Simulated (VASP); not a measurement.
## LuPd: electric field gradients with LDA

LuPd:

```xyz
2
Lattice="3.4150 0.0000 0.0000 0.0000 3.4150 0.0000 0.0000 0.0000 3.4150" Properties=species:S:1:pos:R:3 pbc="T T T"
Lu    0.0000    0.0000    0.0000
Pd    1.7075    1.7075    1.7075
```

```yaml
Program: VASP 6.6.1
Task: electric field gradients
Functional: LDA
Potentials_or_basis: VASP PAW PBE potentials, release 64 (Lu, Pd)
Cutoff: 520 eV
k_mesh: 10 × 10 × 10
Occupations: fermi-dirac, width 0.05 eV
Spin: no spin polarisation
Dipole_correction: no
Further_INCAR_settings: ALGO = Fast; EDIFF = 1e-08; NBANDS = 24
```

```yaml
Pressure: -5.7 GPa
Band_gap_on_the_k_mesh: none (metal or under the smearing width)
```

Levels at points of the mesh, in eV from the Fermi level:
```csv
k point,band 15,band 16,band 17,band 18,band 19,band 20
"(0.00, 0.00, 0.00)",-2.88,-2.88,-2.88,1.63,1.63,5.74
"(0.50, 0.00, 0.00)",-2.99,-2.99,-2.56,-0.88,0.34,2.20
"(0.50, 0.50, 0.00)",-3.60,-2.08,-0.82,0.93,0.93,2.08
"(0.50, 0.50, 0.50)",-2.05,-2.05,-1.23,-1.23,-1.23,4.30
```

Electric field gradients, principal values (V/Å²):
| atom | Vxx | Vyy | Vzz |
| --- | --- | --- | --- |
| 1 Lu | 0.000 | 0.000 | 0.000 |
| 2 Pd | 0.000 | 0.000 | 0.000 |

It took 73 s on 1 thread of Intel(R) Xeon(R) 6975P-C (Granite Rapids), on a shared host, peak memory 0.19 GiB.

Caveat: the PAW data sets were made with another functional, which shifts forces and pressure a little. Spin-orbit coupling is left out, which matters for the levels of Lu.
